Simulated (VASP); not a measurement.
# Rb6As2F11 (a cell with a defect) in VASP: a series of runs, part 2 of 2

VASP 6.6.1. The steps go on from the part before.

## 4. Single point, PBE+D3(BJ)

The input, INCAR:

```
ALGO = Fast ; EDIFF = 1E-7
ENCUT = 520 ; GGA = PE
ISIF = 2 ; ISMEAR = -1
IVDW = 12 ; LASPH = True
LCHARG = False ; LREAL = Auto
LWAVE = False ; NBANDS = 86
NELM = 100 ; PREC = Accurate
SIGMA = 0.05
```

The input, KPOINTS:

```
k-points
0
Gamma
  1 1 1
```

The input, POSCAR:

```
Rb6As2F11
1.0
   -3.2022850000      5.0842190000      6.7691670000
    5.6342910000     -1.9246210000      6.7691670000
    5.5298650000      7.0088400000      0.0000000000
Rb As F
6 2 11
Direct
    0.2606360253      0.1636111531      0.6617156091
    0.2820490600      0.9142428915      0.2754481310
    0.7720104152      0.3121407071      0.2152685093
    0.7354501963      0.8395441863      0.3422841026
    0.7731835970      0.0766994093      0.7242685750
    0.1690156866      0.6813991429      0.7605855369
   -0.0068966403      0.0239002096     -0.0013464603
    0.5049567502      0.5116085082      0.5233878609
   -0.1599475990      0.8526620792      0.0527419609
    0.4528612079      0.6950052873      0.5923342826
    0.7664795914      0.1303959030      0.0081914541
    0.7133379079      0.4161511415      0.5755827043
    0.1486224073     -0.0215018916      0.5741874748
    0.3759042346      0.4186839326      0.7102642431
    0.6847978879      0.0984447179      0.4636011578
    1.0756447073      0.1936252043      1.0420471685
    0.2156094949      0.6264734379      0.4495063440
    0.2304991782      0.9167320838      0.9547590641
    0.5680662826      0.6231585757      0.3352438769
```

The run is started by

```
cat potpaw_PBE.64/Rb_sv/POTCAR potpaw_PBE.64/As/POTCAR potpaw_PBE.64/F/POTCAR > POTCAR
mpirun -np 1 vasp_gam > vasp.out
```

Run time: 4.8 min. Hardware: 1 thread of Intel Xeon Platinum 8559C (Emerald Rapids), shared host; peak memory 0.68 GiB.

Results (log left out):

```
Free energy                : -78.6043 eV
Pressure                   : -0.5 GPa
Largest force              : 2.577 eV/Å
Band gap on the k mesh     : none (metal or under the smearing width)
Dispersion energy per atom : -0.077 eV
```

Forces on the atoms (eV/Å):
```
Rb   0.183  0.276  0.371
Rb  -0.015  0.154 -0.535
Rb   0.217  0.129  0.001
Rb   0.222  0.351  0.125
Rb  -0.142 -0.228  0.093
Rb   0.320 -0.338  0.001
As  -0.179  0.468 -0.423
As  -0.311  0.411 -2.349
F   -1.122  0.137  0.445
F   -0.177  0.638  0.517
F    0.608  0.195  1.000
F    0.717 -0.656  0.106
F   -0.087 -0.339 -0.345
F    0.469  0.743 -0.308
F   -0.148 -0.328 -0.156
F    0.117 -0.363 -0.407
F   -0.114  0.463  0.371
F    0.429 -0.275 -0.406
F   -0.987 -1.438  1.898
```

Stress tensor (GPa, compression positive):
```
-0.30  0.92  0.27
 0.92 -0.82 -0.58
 0.27 -0.58 -0.34
```

Levels at points of the mesh, in eV from the Fermi level:
| k point | band 67 | band 68 | band 69 | band 70 | band 71 | band 72 | band 73 | band 74 |
| --- | --- | --- | --- | --- | --- | --- | --- | --- |
| (0.00, 0.00, 0.00) | -2.15 | -1.57 | -1.51 | -1.43 | 0.00 | 2.34 | 2.47 | 2.63 |

Caveat: an odd number of electrons without spin polarisation forces a metal; a magnetic or distorted state may lie lower.

## 5. Single point, PBE+D3(BJ)

The input, INCAR:

```
SYSTEM = Rb6As2F11
PREC = Accurate ; ENCUT = 520
EDIFF = 1E-6 ; ISMEAR = -1
SIGMA = 0.05 ; LREAL = Auto
LASPH = .True. ; NELM = 100
ALGO = Normal ; ISIF = 2
LWAVE = .False. ; LCHARG = .False.
GGA = PE ; IVDW = 12
NBANDS = 86
```

The input, KPOINTS:

```
regular mesh
0
Gamma
  1 1 1
  0 0 0
```

The input, POSCAR:

```
Rb6As2F11
1.0
   -3.2022850000      5.0842190000      6.7691670000
    5.6342910000     -1.9246210000      6.7691670000
    5.5298650000      7.0088400000      0.0000000000
Rb As F
6 2 11
Direct
    0.2977523571      0.0881887787      0.6391488155
    0.2788823031      0.9155630400      0.2665367093
    0.7770720928      0.3864684137      0.2397401747
    0.7570583331      0.8373475960      0.3855169195
    0.7111558220      0.1082212151      0.7594713078
    0.1291340894      0.6557630774      0.7983131872
    0.0306268216      0.0394113382     -0.0141195375
    0.4898853079      0.5006353869      0.5037423009
   -0.1129368674      0.8833566251     -0.0678396885
    0.5362699437      0.6341990372      0.5887534811
    0.8475434119      0.2413202548     -0.0495297778
    0.6947906214      0.3635227575      0.5335798584
    0.0407069928     -0.0444888466      0.5376656573
    0.3864941213      0.4091429194      0.6816141187
    0.5155628664      0.0923849062      0.4359881820
    1.1961834411      0.1655202959      0.9682208837
    0.2680636638      0.6145116959      0.4653420169
    0.2133093481      0.8723633794      1.0024707996
    0.5831605613      0.6824752252      0.2990637744
```

Potentials or basis: VASP PAW PBE potentials, release 64 (Rb_sv, As, F).

The run is started by

```
cat potpaw_PBE.64/Rb_sv/POTCAR potpaw_PBE.64/As/POTCAR potpaw_PBE.64/F/POTCAR > POTCAR
mpirun -np 1 vasp_gam > vasp.out
```

OUTCAR:

```text
SYSTEM = Rb6As2F11
   PREC = Accurate
   ENCUT = 520
   EDIFF = 1E-6
   ISMEAR = -1
   LREAL = Auto
   LASPH = .True.
   NELM = 100
   ISIF = 2
   GGA = PE
   IVDW = 12
 IVDW          = 12

 ion  position               nearest neighbor table
   1  0.298  0.088  0.639-  15 2.37  16 3.06  13 3.21  14 3.29  18 3.42   7 3.49   2 4.02   5 4.17
                             8 4.27   6 4.33   4 4.63   5 5.15   6 5.41   2 5.45   3 5.73
   2  0.279  0.916  0.267-  18 2.68  13 2.89  17 2.91  19 3.10  16 3.20   7 3.57  15 3.66   1 4.02
                             8 4.16   4 4.55   4 4.78   6 4.85   1 5.45   3 5.50   5 5.52   6 5.75
   3  0.777  0.386  0.240-  12 2.54  19 2.94  11 3.03   8 3.25  15 3.82   7 4.22   4 4.49   5 4.74
[... 327 lines left out ...]
  external pressure =       -9.58 kB  Pullay stress =        0.00 kB

 VOLUME and BASIS-vectors are now :
 -----------------------------------------------------------------------------
  energy-cutoff  :      520.00
  volume of cell :      681.60
      direct lattice vectors                 reciprocal lattice vectors
    -3.202285000  5.084219000  6.769167000    -0.069606662  0.054918566  0.073551386
     5.634291000 -1.924621000  6.769167000     0.069606662 -0.054918566  0.074177279
     5.529865000  7.008840000  0.000000000     0.069606662  0.087758396 -0.032985231

 POSITION                                       TOTAL-FORCE (eV/Angst)
 -----------------------------------------------------------------------------------
      3.07780      5.82380      2.61250         0.738557     -0.129295     -0.596294
      5.73940      1.52390      8.08540         0.101387      0.554218     -0.058669
      1.01480      4.88730      7.87620        -0.693197     -0.525942      0.015207
      4.42540      4.93950     10.79280         0.236447     -0.168329      0.180590
      2.53220      8.73040      5.54650        -0.139618      0.167223      0.256033
      7.69580      4.98970      5.31310         0.059388     -0.424381      0.194937
[... 11 lines left out ...]
      4.24573     -0.57714      7.34910        -0.281448     -0.413613     -0.501928
      3.63160      3.74750      8.56730        -0.451270     -0.031532     -0.111367
 -----------------------------------------------------------------------------------
    total drift:                                0.011161     -0.000307     -0.007576

  FREE ENERGIE OF THE ION-ELECTRON SYSTEM (eV)
  ---------------------------------------------------
  free  energy   TOTEN  =       -78.8246056725 eV

  energy  without entropy=      -78.7552909544  energy(sigma->0) =      -78.78994831
```

stdout:

```text
POSCAR found type information on POSCAR RbAsF
 POSCAR found :  3 types and      19 ions
 scaLAPACK will be used
 LDA part: xc-table for (Slater+PW92), standard interpolation
 POSCAR, INCAR and KPOINTS ok, starting setup
 FFT: planning ... GRIDC
 FFT: planning ... GRID_SOFT
 FFT: planning ... GRID
 WAVECAR not read
 entering main loop
```

Run time: 3.2 min. Hardware: 1 thread of Intel Xeon Platinum 8559C (Emerald Rapids), shared host; peak memory 0.63 GiB.

What came out:

```yaml
Free_energy: -78.8246 eV
Pressure: -1.0 GPa
Largest_force: 3.577 eV/Å
Band_gap_on_the_k_mesh: none (metal or under the smearing width)
Dispersion_energy_per_atom: -0.077 eV
```

Forces on the atoms (eV/Å):
```
Rb   0.739 -0.129 -0.596
Rb   0.101  0.554 -0.059
Rb  -0.693 -0.526  0.015
Rb   0.236 -0.168  0.181
Rb  -0.140  0.167  0.256
Rb   0.059 -0.424  0.195
As   0.165 -0.470  0.377
As  -1.771 -3.037 -0.656
F    0.156  0.597  0.526
F    1.815  0.985  0.871
F   -0.357  0.632 -0.017
F    0.321  0.511  0.108
F   -0.053  0.036  0.103
F    0.692  1.166 -0.848
F   -0.858  0.178  0.482
F    0.293 -0.324 -0.789
F    0.027  0.697  0.466
F   -0.281 -0.414 -0.502
F   -0.451 -0.032 -0.111
```

Stress tensor (GPa, compression positive):
```
-0.49  1.07 -0.27
 1.07 -1.15 -0.67
-0.27 -0.67 -1.23
```

Caveat: an odd number of electrons without spin polarisation forces a metal; a magnetic or distorted state may lie lower.

## 6. Molecular dynamics, PBE+D3(BJ)

The input, INCAR:

```
ALGO = Normal
ANDERSEN_PROB = 0.0
EDIFF = 1E-5
ENCUT = 520
GGA = PE
IBRION = 0
ISIF = 2
ISMEAR = -1
ISYM = 0
IVDW = 12
LASPH = True
LCHARG = True
LREAL = Auto
LWAVE = False
MDALGO = 1
NELM = 100
NELMIN = 4
NSW = 40
POTIM = 2.0
PREC = Accurate
RANDOM_SEED = 983820 0 0
SIGMA = 0.05
TEBEG = 1120.0
TEEND = 1120.0
```

The input, KPOINTS:

```
k-points
0
Gamma
  1 1 1
```

The input, POSCAR:

```
Rb6As2F11
1.0
   -3.2022850000      5.0842190000      6.7691670000
    5.6342910000     -1.9246210000      6.7691670000
    5.5298650000      7.0088400000      0.0000000000
Rb As F
6 2 11
Direct
    0.2413329100      0.2585900900      0.7013034700
    0.2146726200      0.7901467200      0.3088289400
    0.6789375600      0.2693383700      0.2160755600
    0.7261317400      0.7796297200      0.2836777000
    0.8401033500      0.1348362300      0.6531859400
    0.2349055800      0.7923527800      0.7484182000
   -0.0088527100     -0.0227089400      0.0365869800
    0.5244877900      0.4976201600      0.5363672700
    0.0017610800      0.7547282700      0.0012434100
    0.5270511800      0.7223662400      0.5384796000
    0.7243008100      0.0449119100      0.0061726100
    0.7495147300      0.4628965400      0.4330537000
    0.1271148700      0.0726355900      0.5908466500
    0.5399365600      0.4754671600      0.7574707900
    0.5779162400      0.2288813600      0.5340860300
    1.0455094100      0.1486370800      1.0991882400
    0.2764855200      0.5623390800      0.5852082700
    0.2026512500      0.9275316600      1.0250426900
    0.4834686300      0.6208052000      0.2932063700
```

Potentials or basis: VASP PAW PBE potentials, release 64 (Rb_sv, As, F).

The run is started by

```
cat potpaw_PBE.64/Rb_sv/POTCAR potpaw_PBE.64/As/POTCAR potpaw_PBE.64/F/POTCAR > POTCAR
mpirun -np 1 vasp_gam > vasp.out
```

Wall time 39 min (1 thread of Intel Xeon Platinum 8559C (Emerald Rapids), shared host); peak memory 0.83 GiB.

The run converged. Its results:

* Dispersion energy per atom: -0.076 eV
